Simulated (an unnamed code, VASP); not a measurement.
# SiO2: VASP beside the unnamed code, part 2 of 2

Aim: how closely do two programs agree when they are given the same cell, functional and k mesh? The cell is taken from a series of runs on this material, whose earlier steps may have relaxed, scaled, displaced or heated it; both programs get it as it stands.

VASP 6.6.1 and the unnamed code.

So far: The structure; VASP: G0W0 gap, LDA.

### 3. The unnamed code: G0W0 gap, LDA

Level of this step: the unnamed code beside VASP: G0W0 on Kohn-Sham DFT, plane waves, LDA (unnamed code).

The unnamed code runs on its PAW soft_1 files.

The same cell, functional (in two slightly different forms) and mesh now go to the unnamed code, which takes its cutoff from its data sets.

Input file input.yaml:

```yaml
crystal:
  lattice:
    - [3.9755720963, 2.29529762, 2.6296252943]
    - [-3.9755720963, 2.29529762, 2.6296252943]
    - [0.0, -4.59059524, 2.6296252943]
  atoms:
    - { symbol: Si, position: [0.7153651512, 0.2846348488, 0.5] }
    - { symbol: Si, position: [0.5, 0.7153651512, 0.2846348488] }
    - { symbol: Si, position: [0.2846348488, 0.5, 0.7153651512] }
    - { symbol: O, position: [0.30984625, 0.69015375, 0.5] }
    - { symbol: O, position: [0.5, 0.30984625, 0.69015375] }
    - { symbol: O, position: [0.69015375, 0.5, 0.30984625] }
    - { symbol: O, position: [0.0, 0.3356318045, 0.6643681955] }
    - { symbol: O, position: [0.6643681955, 0.0, 0.3356318045] }
    - { symbol: O, position: [0.3356318045, 0.6643681955, 0.0] }
kpoints:
  mp_grid: { grid: [2, 2, 2] }
hamiltonian:
  xc: lda
  pseudopotentials: { kind: paw, paw: { folder: soft_1 }, xc_functional: pbe }
scf:
  occupations: { method: fixed }
gw:
  n_empty_bands: 538
  ecut_chi: 140
  qp_bands: [v3, c3]
  qp_kpoints: band_edges
  screening: { model: contour_deformation }
```

Run with:

```console
dft run input.yaml --threads 3 --pin off --max-ram 92160MiB --backend cuda --events-out ev --progress --plain --runs-dir out --devices 1 --max-vram 13GiB
```

Numbers of over 12 decimals in the logs are rounded to 6 here.

Log:

```text
GPUs: using 1 of 1 available (devices: 1).
Engine: dft, x86_64-unknown-linux-gnu
Pseudopotentials: kind: paw
Pseudopotential: Si, paw, valence charge 4, recommended cutoff 420 eV (normal), soft_1/Si.paw
Pseudopotential: O, paw, valence charge 6, recommended cutoff 420 eV (normal), soft_1/O.paw
Functional definition: SPW92
  exchange = slater_x
  correlation = pw_c
concurrent solve slots: 2 of 3 are kept, ahead of what memory takes: no pass of the eigensolver takes more rounds on 2
device memory: the entry about to start is reckoned to put 1.2 GiB on a device that reports 16.3 GiB free (of which the cap on the GPU budget leaves the run 13.0 GiB)
GPU FFT provider: cuFFT
GPU libraries: cuBLAS 13.8.2, cuFFT 12.4.0, cuSOLVER 12.3.4
Crystal: 9 atoms, lattice volume = 143.974 Å³
Basis set: ecut = 420 eV, 2799 PW (Γ)
Bands: 33, of which v1, the nominal top of the filled ones, is band 24 counted from 1 (23 counted from 0)
Symmetry: 6 space group operations
Space group: R32 (ITA 155), of the structure as read, at distance tolerance 5.2e-5 Å
k-points: 4 of 8
Non-local potential: Si, projectors of the file, l = 0: 2, l = 1: 2, l = 2: 1
Non-local potential: O, projectors of the file, l = 0: 2, l = 1: 2, l = 2: 1
PAW form: soft (Blöchl's): semilocal exchange-correlation on the pseudo side does not see the compensation charge
PAW frozen core: Si, regenerated for the run's functional, and the local potential with it (the file was generated under x = pbe(κ = 0.804, μ = 0.219515), c = pbe(β = 0.066725))
PAW frozen core: O, regenerated for the run's functional, and the local potential with it (the file was generated under x = pbe(κ = 0.804, μ = 0.219515), c = pbe(β = 0.066725))
PAW one-centre angular grid: Si, 110 points (default); XC on 64 Gauss nodes
PAW one-centre angular grid: O, 110 points (default); XC on 64 Gauss nodes
Initial density: superposition of atomic densities (chi_scale 0.1, normalization cell, long waves kept (reshape's long-wave potential 0.02 eV rms))
Initial wavefunctions: pseudopotential atomic-orbital guess
GPU buffer pool allocated for 46656 grid points (all kernels)
GPU transforms: local potential and band sums: pruned to the plane-wave sphere, on 36×36×36
Functional: x = slater, c = lda
SCF iter   1: F=—  HF=-5172.690931 eV  |F-HF|=—  |Δ(HF+E_count)|=         —  Δρ=1.11e-1  dr2=1.62e1  ethr=3.10e-3  ⟨swp⟩=5.0  Hψ=585  notcnv=0  defer=23
preconditioner: auto → Resta (q_TF=auto, 2.272 Å⁻¹)  ε∞=2.4  [insulator: Δε(μ)=7.304 eV  Ē_g=17.828 eV  n_scr=24 (ndim 8)  ℏωp=21.4 eV  f_vac=0.202  ε∞_Penn≈2.4]
SCF iter   2: F=—  HF=-5168.071775 eV  |F-HF|=—  |Δ(HF+E_count)|=    4.62e0  Δρ=3.98e-2  dr2=9.81e-1  ethr=3.10e-3  ⟨swp⟩=4.2  Hψ=375  notcnv=0  defer=23
SCF iter   3: F=—  HF=-5167.838968 eV  |F-HF|=—  |Δ(HF+E_count)|=   2.33e-1  Δρ=1.76e-2  dr2=2.95e-1  ethr=2.04e-3  ⟨swp⟩=3.0  Hψ=198  notcnv=0  defer=28
SCF iter   4: F=—  HF=-5167.767871 eV  |F-HF|=—  |Δ(HF+E_count)|=   7.11e-2  Δρ=1.64e-3  dr2=4.77e-3  ethr=6.15e-4  ⟨swp⟩=3.5  Hψ=220  notcnv=0  defer=27
SCF iter   5: F=—  HF=-5167.771551 eV  |F-HF|=—  |Δ(HF+E_count)|=   3.68e-3  Δρ=1.71e-3  dr2=3.23e-3  ethr=9.95e-6  ⟨swp⟩=3.0  Hψ=242  notcnv=0  defer=28
SCF iter   6: F=—  HF=-5167.771126 eV  |F-HF|=—  |Δ(HF+E_count)|=   4.26e-4  Δρ=2.41e-4  dr2=1.35e-4  ethr=6.73e-6  ⟨swp⟩=2.5  Hψ=204  notcnv=0  defer=28
SCF iter   7: F=—  HF=-5167.771316 eV  |F-HF|=—  |Δ(HF+E_count)|=   1.90e-4  Δρ=6.32e-5  dr2=6.00e-6  ethr=2.80e-7  ⟨swp⟩=2.0  Hψ=196  notcnv=0  defer=28
SCF iter   8: F=—  HF=-5167.771334 eV  |F-HF|=—  |Δ(HF+E_count)|=   1.81e-5  Δρ=1.15e-5  dr2=3.24e-7  ethr=1.25e-8  ⟨swp⟩=2.0  Hψ=176  notcnv=0  defer=24
SCF iter   9: F=-5167.771335 eV  HF=-5167.771335 eV  |F-HF|=2.90e-8  |Δ(HF+E_count)|=   1.27e-6  Δρ=2.35e-6  dr2=1.13e-8  ethr=2.08e-10  ⟨swp⟩=13.8  Hψ=677  notcnv=0
SCF 1 converged in 9 iterations: F = -5167.771335 eV  dr2 = 1.13e-8
  greatest PAW one-centre occupation: 0.856 electrons in one spin orbital (limit 2), on the O atom at site 5 (counted from 0), in its partial waves of l = 0
concurrent solve slots: 2 of 3 are kept, ahead of what memory takes: no pass of the eigensolver takes more rounds on 2
device memory: the entry about to start is reckoned to put 1.5 GiB on a device that reports 15.5 GiB free (of which the cap on the GPU budget leaves the run 13.0 GiB)
NSCF: frozen V_eff on 4 k-points
the band table was solved once the SCF had ended and its energy, with any forces and stress, was formed, with the checks that follow a solve (601 applications of the Hamiltonian). They found nothing against the state; the energy, forces and stress were not computed again (output.eigenvalues in the input reference)
concurrent solve slots: 2 of 3 are kept, ahead of what memory takes: no pass of the eigensolver takes more rounds on 2
device memory: the entry about to start is reckoned to put 3.5 GiB on a device that reports 15.5 GiB free (of which the cap on the GPU budget leaves the run 13.0 GiB)
NSCF: frozen V_eff on 4 k-points
G₀W₀ screening: q 1/4
[... further progress lines ...]
device memory: the entry about to start is reckoned to put 0.5 GiB on a device that reports 15.8 GiB free (of which the cap on the GPU budget leaves the run 13.0 GiB)
NSCF: frozen V_eff on 1 k-points
device memory: the entry about to start is reckoned to put 0.5 GiB on a device that reports 15.8 GiB free (of which the cap on the GPU budget leaves the run 13.0 GiB)
NSCF: frozen V_eff on 1 k-points
SCF converged after 9 iterations
Free energy (F): -5167.771335 eV
Harris-Foulkes:  -5167.771335 eV  (|F-HF|=2.90e-8)
Internal energy: -5167.771335 eV  (E = F + TS)
E sigma→0 (E₀):  -5167.771335 eV
Fermi energy:    -0.081649 eV
--- Per-component energies (eV) ---
  E_band       = -324.020948
  E_kinetic    = 1159.376261
  E_local      = -3844.905574  (includes V_loc(G=0)·N_el)
  E_nonlocal   = 396.387489
  E_hartree    = 1468.749713
  E_xc         = -592.346145
  E_vxc        = -690.063413  (∫ρ·V_xc dr)
  E_paw        = -2373.262798  (= ΣΔE_a)
  E_vpaw       = -282.323569  (= ΣTr[D̂ρ^β])
  E_aug_tail   = 0.005127  (compensation charges beyond the density's cutoff)
  E_ewald      = -1382.609929
  E_core_change = 0.834521  (= ΣΔE_core)
  E_smearing   = -0.000000  (= −TS)
  E_closure    = -0.000000  (closes the sum)
  Σ components = -5167.771335   (vs F -5167.771335, Δ=0.00e0)
--- Band table (eV) ---
  k-point 0: bands = [... 20 lower, -0.8704, -0.3983, -0.3983, -0.0816, 5.4988, 9.0031, 9.0325, 9.2640, ... 5 higher]
  k-point 1: bands = [... 20 lower, -0.9003, -0.8287, -0.3344, -0.0822, 7.1208, 7.5783, 8.6614, 9.4055, ... 5 higher]
  k-point 2: bands = [... 20 lower, -1.0155, -0.8567, -0.4762, -0.2194, 7.7733, 8.3469, 8.6421, 8.9717, ... 5 higher]
  k-point 3: bands = [... 20 lower, -1.0262, -1.0193, -0.8158, -0.8158, 8.4975, 8.9303, 9.2401, 9.2401, ... 5 higher]
--- G₀W₀: contour deformation, 6 samples at zero and on the imaginary axis and 1 off it, 8 q-points, 538 empty bands' worth ---
  eigenvalues of the whole cell's RPA ε∞ on this k-mesh (on a slab, of 1 + 4πα/V) = 2.0682, 2.0682, 2.1257; static W/v taken at q = 0 is 0.479319
  bands read: the sum over 562 bands ends inside a degenerate multiplet in 2 slots, whose members it reads at an even weight; the widest, k=0: bands 562 to 563 (counted from 1) at 1/2 each
  gw.qp_kpoints: band_edges: 4 of 4 stored k-points solved, in 1 pass; an edge of the gap read off the rows below is read off those points alone
    ik  band        ε_KS         Σx   Σc(E_QP)       V_xc       Z   E_QP_lin       E_QP  E_QP is
     0    22     -0.3983   -26.3153     4.0161   -20.4543  0.8038    -2.2740    -2.2432  root
     0    23     -0.3983   -26.3153     4.0161   -20.4543  0.8038    -2.2740    -2.2432  root
     0    24     -0.0816   -26.6870     3.9813   -20.9042  0.8050    -1.9114    -1.8832  root
     0    25      5.4988    -5.8827    -3.0565   -10.3766  0.8763     6.9475     6.9362  root
     0    26      9.0031    -7.6982    -4.0541   -13.9144  0.8588    11.1976    11.1653  root
     0    27      9.0325    -4.9170    -3.1181    -9.6166  0.8679    10.6306    10.6139  root
     1    22     -0.8287   -26.2174     4.1016   -20.2133  0.8026    -2.7652    -2.7311  root
     1    23     -0.3344   -26.5159     4.0467   -20.6330  0.8033    -2.2009    -2.1704  root
     1    24     -0.0822   -26.6877     4.0116   -20.8668  0.8046    -1.9200    -1.8913  root
     1    25      7.1208    -6.8676    -3.3205   -11.8779  0.8657     8.8280     8.8106  root
     1    26      7.5783    -5.6684    -2.8150    -9.9076  0.8732     9.0144     9.0024  root
     1    27      8.6614    -7.4371    -3.8436   -13.3314  0.8584    10.7408    10.7120  root
     2    22     -0.8567   -26.2582     4.0462   -20.3350  0.8036    -2.7660    -2.7335  root
     2    23     -0.4762   -26.3269     4.0292   -20.4468  0.8039    -2.3580    -2.3270  root
     2    24     -0.2194   -26.5776     4.0123   -20.7414  0.8042    -2.0727    -2.0432  root
     2    25      7.7733    -6.1167    -3.2430   -10.9833  0.8686     9.4133     9.3969  root
     2    26      8.3469    -7.4636    -3.3967   -12.6950  0.8610    10.2037    10.1816  root
     2    27      8.6421    -6.0856    -3.1857   -10.9554  0.8639    10.3450    10.3263  root
     3    22     -1.0193   -25.8695     3.9780   -19.9949  0.8057    -2.9489    -2.9158  root
     3    23     -0.8158   -25.9722     4.0408   -20.0435  0.8023    -2.7373    -2.7036  root
     3    24     -0.8158   -25.9722     4.0408   -20.0435  0.8023    -2.7373    -2.7036  root
     3    25      8.4975    -3.9344    -2.7670    -7.9981  0.8790     9.8044     9.7941  root
     3    26      8.9303    -5.5333    -3.0973   -10.2526  0.8654    10.5699    10.5523  root
     3    27      9.2401    -8.6419    -4.0370   -14.8558  0.8478    11.4524    11.4169  root
```

Wall time 12 s (1 × NVIDIA H100 80GB HBM3 (shared by up to 6 runs) with 3 threads of AMD EPYC 7R13 (Zen 3), shared host); peak memory 1.3 GiB.

The column dr2 measures how far the density is from self-consistency, as an energy; F and HF (Harris–Foulkes) agree once it is small.

### 4. Differences

Known differences besides the potentials themselves: the two LDA forms differ slightly; fixed occupations in the unnamed code, narrow Gaussian smearing in VASP; the cutoff is 420 eV in the unnamed code and 440 eV in VASP; VASP's log shows a relativistic correction to its local exchange, the unnamed code's none; the unnamed code integrates over frequency by contour deformation, VASP on a grid of NOMEGA points; the unnamed code's G0W0 levels solve the quasiparticle equation, VASP's are linearised. Total energies have different zeros and are not compared.

Compared:

```tsv
quantity	unnamed code	VASP	difference
G0W0 gap on the mesh (eV)	8.82	8.80	+0.02
Kohn-Sham gap under it (eV)	5.58	5.58	0.00
```

### 5. Summary of results

```yaml
difference_in_g0w0_gap_on_the_mesh_g0w0_gap_lda: 0.016 eV
```

In words: The difference in G0W0 gap on the mesh is 0.016 eV (G0W0 gap, LDA). Such differences can come from data sets, numerical settings and the points named under the comparisons, not from the functional's error against experiment.

[Lines on the potential files, build, host, timing and source positions are cut from VASP's logs without a mark.]

[Logs are printed without paths, hosts, clocks, repeated set-up lines and the standing remarks that a program may print on its own settings, such as how far it seeks lower states.]

[Hosts, paths, dates, database ids (printed as entryN), source tags and the programs' standing remarks are cut or masked in the printed files.]

[VASP runs that did not converge can be left out without a line of their own.]
